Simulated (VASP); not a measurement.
# TiI3 (P6_3/mcm) in VASP: single point with PBEsol+U

Aim: the single point of TiI3 with PBEsol+U.

Program: VASP 6.6.1. These are calculated values, not measurements. Logs are shortened: lines on timing, memory, paths and dates and some standing lists are left out, and cuts for length are marked.

## Step 1: The cell of the first run

The structure is hexagonal, space group P6_3/mcm (No. 193). The conventional cell has a = 7.142 Å, b = 7.142 Å, c = 6.510 Å, α = 90.00°, β = 90.00°, γ = 120.00°. Within 3.7 Å of Ti (site symmetry -3m) lie 6 I at 2.79 Å and 2 Ti at 3.26 Å. I (site symmetry m2m) has 2 Ti at 2.79 Å within 3.7 Å.

## Step 2: Single point, PBEsol+U, collinear spin

File INCAR:

```
ALGO     = Normal         # electronic algorithm
EDIFF    = 1E-6           # SCF threshold, eV
ENCUT    = 500            # plane-wave cutoff, eV
GGA      = PS             # functional
GGA_COMPAT= False        
ISIF     = 2              # what is computed and relaxed
ISMEAR   = 0              # smearing method
ISPIN    = 2              # spin polarisation
LASPH    = True           # aspherical terms in the spheres
LCHARG   = False          # write CHGCAR
LDAU     = True           # DFT+U
LDAUJ    = 0 0          
LDAUL    = 2 -1           # shell
LDAUPRINT= 1            
LDAUTYPE = 2            
LDAUU    = 5 0            # U, eV
LMAXMIX  = 4              # l up to which the mixer works
LORBIT   = 11             # projections on sites
LREAL    = False          # projectors in reciprocal space
LWAVE    = False          # write WAVECAR
MAGMOM   = 0.5 0.5 0 0 0 0 0 0 # initial moments
NBANDS   = 47             # bands
NELM     = 200            # most SCF steps
NUPDOWN  = 1.0            # fixed moment
PREC     = Accurate       # precision mode
SIGMA    = 0.05           # smearing width, eV
```

File KPOINTS:

```
k-points
0
Gamma
  4 4 4
```

File POSCAR:

```
TiI3
1.0
    7.1416008900      0.0000000000      0.0000000000
   -3.5708004500      6.1848078000      0.0000000000
    0.0000000000      0.0000000000      6.5101996400
Ti I
2 6
Direct
    0.0000000000      0.0000000000      0.0000000000
    0.0000000000      0.0000000000      0.5000000000
    0.3170500000      0.0000000000      0.2500000000
    0.3170500000      0.3170500000      0.7500000000
    0.0000000000      0.3170500000      0.2500000000
    0.6829500000      0.0000000000      0.7500000000
    0.6829500000      0.6829500000      0.2500000000
    0.0000000000      0.6829500000      0.7500000000
```

Potentials or basis: VASP PAW PBE potentials, release 64 (Ti_sv, I).

The run is started by

```
> cat potpaw_PBE.64/Ti_sv/POTCAR potpaw_PBE.64/I/POTCAR > POTCAR
> mpirun -np 1 vasp_std > vasp.out
```

OUTCAR:

```text
EDIFF = 1E-6
   ENCUT = 500
   GGA = PS
   ISIF = 2
   ISMEAR = 0
   ISPIN = 2
   LASPH = True
   LORBIT = 11
   LREAL = False
   NELM = 200
   NUPDOWN = 1.0
   PREC = Accurate

 ion  position               nearest neighbor table
   1  0.000  0.000  0.000-   3 2.79   6 2.79   4 2.79   7 2.79   5 2.79   8 2.79
   2  0.000  0.000  0.500-   3 2.79   6 2.79   4 2.79   7 2.79   5 2.79   8 2.79
   3  0.317  0.000  0.250-   1 2.79   2 2.79
   4  0.317  0.317  0.750-   1 2.79   2 2.79
   5  0.000  0.317  0.250-   1 2.79   2 2.79
   6  0.683  0.000  0.750-   1 2.79   2 2.79
   7  0.683  0.683  0.250-   1 2.79   2 2.79
   8  0.000  0.683  0.750-   1 2.79   2 2.79

  LATTYP: Found a hexagonal cell.
 ALAT       =     7.1416008900
 C/A-ratio  =     0.9115882756

  Lattice vectors:

 A1 = (   7.1416008900,   0.0000000000,   0.0000000000)
 A2 = (  -3.5708004500,   6.1848078000,   0.0000000000)
 A3 = (   0.0000000000,   0.0000000000,   6.5101996400)

Analysis of symmetry for initial positions (statically):
=====================================================================
 Subroutine PRICEL returns:
 Original cell was already a primitive cell.

 Routine SETGRP: Setting up the symmetry group for a
 hexagonal supercell.

 Subroutine GETGRP returns: Found 24 space group operations
 (whereof 12 operations were pure point group operations)
 out of a pool of 24 trial point group operations.

The static configuration has the point symmetry D_3d.
 The point group associated with its full space group is D_6h.

Analysis of symmetry for dynamics (positions and initial velocities):
=====================================================================
 Subroutine PRICEL returns:
 Original cell was already a primitive cell.

 Routine SETGRP: Setting up the symmetry group for a
 hexagonal supercell.

 Subroutine GETGRP returns: Found 24 space group operations
 (whereof 12 operations were pure point group operations)
 out of a pool of 24 trial point group operations.

The dynamic configuration has the point symmetry D_3d.
 The point group associated with its full space group is D_6h.

Analysis of structural, dynamic, and magnetic symmetry:
=====================================================================
 Subroutine PRICEL returns:
 Original cell was already a primitive cell.

 Routine SETGRP: Setting up the symmetry group for a
 hexagonal supercell.

 Subroutine GETGRP returns: Found 24 space group operations
 (whereof 12 operations were pure point group operations)
 out of a pool of 24 trial point group operations.

The overall configuration has the point symmetry D_3d.
 The point group associated with its full space group is D_6h.

 Subroutine INISYM returns: Found 24 space group operations
 (whereof 12 operations are pure point group operations),
 and found     1 'primitive' translations

----------------------------------------------------------------------------------------

                                     Primitive cell

  volume of cell :     287.5518

  direct lattice vectors                    reciprocal lattice vectors
     7.141600890  0.000000000  0.000000000     0.140024627  0.080843256  0.000000000
    -3.570800450  6.184807800  0.000000000     0.000000000  0.161686512  0.000000000
     0.000000000  0.000000000  6.510199640     0.000000000  0.000000000  0.153605120

  length of vectors
     7.141600890  7.141600897  6.510199640     0.161686512  0.161686512  0.153605120
[... 151 lines left out ...]
  o =  0.1874  v =  0.2401 -0.2651  0.0000 -0.6922 -0.6269  0.0000  0.0000  0.0000  0.0000  0.0000      0.0000  0.0000  0.0000  0.0000  0.0000  0.0000  0.0000  0.0000  0.0000  0.0000
  o =  0.1874  v = -0.6269  0.6922  0.0000 -0.2651 -0.2401  0.0000  0.0000  0.0000  0.0000  0.0000      0.0000  0.0000  0.0000  0.0000  0.0000  0.0000  0.0000  0.0000  0.0000  0.0000
  o =  0.1975  v =  0.0000  0.0000  0.0000  0.0000  0.0000 -0.0000  0.0000 -1.0000 -0.0000 -0.0000      0.0000  0.0000  0.0000  0.0000  0.0000  0.0000  0.0000  0.0000  0.0000  0.0000
  o =  0.6217  v =  0.0000 -0.0000  1.0000  0.0000  0.0000  0.0000  0.0000  0.0000  0.0000  0.0000      0.0000  0.0000  0.0000  0.0000  0.0000  0.0000  0.0000  0.0000  0.0000  0.0000

atom =   2  type =  1  l = 2

 onsite density matrix

spin component  1

  0.1100  0.0701  0.0000 -0.0000 -0.0000
  0.0701  0.1239  0.0000 -0.0000 -0.0000
  0.0000  0.0000  0.6217 -0.0000  0.0000
 -0.0000 -0.0000 -0.0000  0.1239 -0.0701
 -0.0000 -0.0000  0.0000 -0.0701  0.1100

spin component  2

  0.0932  0.0616  0.0000 -0.0000 -0.0000
  0.0616  0.1134  0.0000 -0.0000 -0.0000
  0.0000  0.0000  0.1975 -0.0000  0.0000
 -0.0000 -0.0000 -0.0000  0.1134 -0.0616
 -0.0000 -0.0000  0.0000 -0.0616  0.0932

 occupancies and eigenvectors

  o =  0.0409  v =  0.0000  0.0000  0.0000  0.0000  0.0000 -0.2726  0.2315 -0.0000  0.6044  0.7119      0.0000  0.0000  0.0000  0.0000  0.0000  0.0000  0.0000  0.0000  0.0000  0.0000
  o =  0.0409  v =  0.0000  0.0000  0.0000  0.0000  0.0000 -0.7119  0.6044  0.0000 -0.2315 -0.2726      0.0000  0.0000  0.0000  0.0000  0.0000  0.0000  0.0000  0.0000  0.0000  0.0000
  o =  0.0465  v = -0.2651  0.2401 -0.0000  0.6269  0.6922  0.0000  0.0000  0.0000  0.0000  0.0000      0.0000  0.0000  0.0000  0.0000  0.0000  0.0000  0.0000  0.0000  0.0000  0.0000
  o =  0.0465  v =  0.6922 -0.6269 -0.0000  0.2401  0.2651  0.0000  0.0000  0.0000  0.0000  0.0000      0.0000  0.0000  0.0000  0.0000  0.0000  0.0000  0.0000  0.0000  0.0000  0.0000
  o =  0.1657  v =  0.0000  0.0000  0.0000  0.0000  0.0000  0.2315  0.2726  0.0000  0.7119 -0.6044      0.0000  0.0000  0.0000  0.0000  0.0000  0.0000  0.0000  0.0000  0.0000  0.0000
  o =  0.1657  v =  0.0000  0.0000  0.0000  0.0000  0.0000 -0.6044 -0.7119  0.0000  0.2726 -0.2315      0.0000  0.0000  0.0000  0.0000  0.0000  0.0000  0.0000  0.0000  0.0000  0.0000
  o =  0.1874  v =  0.2401  0.2651  0.0000  0.6922 -0.6269  0.0000  0.0000  0.0000  0.0000  0.0000      0.0000  0.0000  0.0000  0.0000  0.0000  0.0000  0.0000  0.0000  0.0000  0.0000
  o =  0.1874  v = -0.6269 -0.6922  0.0000  0.2651 -0.2401  0.0000  0.0000  0.0000  0.0000  0.0000      0.0000  0.0000  0.0000  0.0000  0.0000  0.0000  0.0000  0.0000  0.0000  0.0000
  o =  0.1975  v =  0.0000  0.0000  0.0000  0.0000  0.0000 -0.0000 -0.0000 -1.0000  0.0000 -0.0000      0.0000  0.0000  0.0000  0.0000  0.0000  0.0000  0.0000  0.0000  0.0000  0.0000
  o =  0.6217  v =  0.0000  0.0000  1.0000 -0.0000  0.0000  0.0000  0.0000  0.0000  0.0000  0.0000      0.0000  0.0000  0.0000  0.0000  0.0000  0.0000  0.0000  0.0000  0.0000  0.0000

 number of electron      66.0000015 magnetization       1.0000004

 Free energy of the ion-electron system (eV)
  ---------------------------------------------------
  ext. energy  EPLUGINS =         0.00000000
  ---------------------------------------------------
  free energy    TOTEN  =       -27.05569227 eV

  energy without entropy =      -27.04551409  energy(sigma->0) =      -27.05060318

 E-fermi :   4.8031     XC(G=0):  -8.6084

 val. band max:        4.7936606086   @ k =   0.2500   0.2500   0.2500
 cond. band min:       3.9029996071   @ k =   0.5000   0.0000   0.2500
 fundamental gap:     -0.8906610014
 Fermi energy:         3.8742472981

 spin component 1

 k-point     1 :       0.0000    0.0000    0.0000
  band No.  band energies     occupation
      1     -54.8977      1.00000
      2     -54.8879      1.00000
      3     -31.3662      1.00000
      4     -31.3662      1.00000
      5     -31.3516      1.00000
      6     -31.3516      1.00000
[... 565 lines left out ...]
     44       8.2889      0.00000
     45       9.0724      0.00000
 Fermi energy:         4.8030971364

 spin component 2

 k-point     1 :       0.0000    0.0000    0.0000
  band No.  band energies     occupation
      1     -54.4291      1.00000
      2     -54.4194      1.00000
      3     -31.0211      1.00000
      4     -31.0211      1.00000
      5     -31.0061      1.00000
      6     -31.0061      1.00000
[... 565 lines left out ...]
     44       8.4078      0.00000
     45       9.0926      0.00000
 [bands above 45 left out]

------------------------ aborting loop because EDIFF is reached ----------------------------------------

  FORCE on cell =-STRESS in cart. coord.  units (eV):
  Direction    XX          YY          ZZ          XY          YZ          ZX
  --------------------------------------------------------------------------------------
  -------------------------------------------------------------------------------------
  Total        1.7320554      1.7320554      0.6042794     -0.0000000      0.0000000      0.0000000
  in kB        9.6506434      9.6506434      3.3669160     -0.0000000      0.0000000      0.0000000
  external PRESSURE =       7.5560676 kB  Pullay stress =       0.0000000 kB

 VOLUME and BASIS-vectors are now :
 -----------------------------------------------------------------------------
  energy-cutoff  :      500.00
  volume of cell :      287.55
      direct lattice vectors                 reciprocal lattice vectors
     7.141600890  0.000000000  0.000000000     0.140024627  0.080843256  0.000000000
    -3.570800450  6.184807800  0.000000000     0.000000000  0.161686512  0.000000000
     0.000000000  0.000000000  6.510199640     0.000000000  0.000000000  0.153605120

 POSITION                                       TOTAL-FORCE (eV/Angst)
 -----------------------------------------------------------------------------------
      0.00000      0.00000      0.00000         0.000000      0.000000      0.000000
      0.00000      0.00000      3.25510         0.000000      0.000000      0.000000
      2.26424      0.00000      1.62755         0.210401      0.000000     -0.000000
      1.13212      1.96089      4.88265         0.105201      0.182213     -0.000000
     -1.13212      1.96089      1.62755        -0.105201      0.182213     -0.000000
      4.87736      0.00000      4.88265        -0.210401      0.000000     -0.000000
      2.43868      4.22391      1.62755        -0.105201     -0.182213      0.000000
     -2.43868      4.22391      4.88265         0.105201     -0.182213      0.000000
 -----------------------------------------------------------------------------------
    total drift:                                0.000000     -0.000000      0.000000

  FREE ENERGIE OF THE ION-ELECTRON SYSTEM (eV)
  ---------------------------------------------------
  free  energy   TOTEN  =       -27.0556922698 eV

  energy  without entropy=      -27.0455140906  energy(sigma->0) =      -27.05060318

 total charge

# of ion       s       p       d       tot
------------------------------------------
    1        2.167   6.124   1.683   9.974
    2        2.167   6.124   1.683   9.974
    3        1.510   2.789   0.022   4.322
    4        1.510   2.789   0.022   4.322
    5        1.510   2.789   0.022   4.322
    6        1.510   2.789   0.022   4.322
    7        1.510   2.789   0.022   4.322
    8        1.510   2.789   0.022   4.322
--------------------------------------------------
tot         13.396  28.985   3.497  45.877

 magnetization (x)

# of ion       s       p       d       tot
------------------------------------------
    1        0.004   0.003   0.477   0.484
    2        0.004   0.003   0.477   0.484
    3       -0.000  -0.007  -0.000  -0.007
    4       -0.000  -0.007  -0.000  -0.007
    5       -0.000  -0.007  -0.000  -0.007
    6       -0.000  -0.007  -0.000  -0.007
    7       -0.000  -0.007  -0.000  -0.007
    8       -0.000  -0.007  -0.000  -0.007
--------------------------------------------------
tot          0.007  -0.033   0.952   0.926
```

Wall time 13 min (1 thread of Intel Xeon 8259CL, shared host); peak memory 0.6 GiB.

Results:

```
Free energy                                           : -27.0557 eV
Pressure                                              : 0.8 GPa
Largest force                                         : 0.210 eV/Å
Net moment                                            : 1.00 μB per cell
Site moments                                          : Ti +0.48; I -0.01 μB
Valence electrons inside the program's atomic spheres : Ti 9.97; I 4.32
```

Forces on the atoms (eV/Å):
```
Ti   0.000  0.000  0.000
Ti   0.000  0.000  0.000
I    0.210  0.000  0.000
I    0.105  0.182  0.000
I   -0.105  0.182  0.000
I   -0.210  0.000  0.000
I   -0.105 -0.182  0.000
I    0.105 -0.182  0.000
```

Stress tensor (GPa, compression positive):
```
0.97 0.00 0.00
0.00 0.97 0.00
0.00 0.00 0.34
```

Eigenvalues of the final occupation matrices:
```csv
site,spin,trace,eigenvalues
site 1 d,1,1.09,0.05 0.05 0.19 0.19 0.62
site 1 d,2,0.61,0.04 0.04 0.17 0.17 0.20
site 2 d,1,1.09,0.05 0.05 0.19 0.19 0.62
site 2 d,2,0.61,0.04 0.04 0.17 0.17 0.20
```

Caveat: the PAW data sets were made with another functional, which shifts forces and pressure a little; spin-orbit coupling is left out, which moves the levels of the heavy elements; the total moment is fixed, so each spin has its own Fermi level and the state may be an excited one.
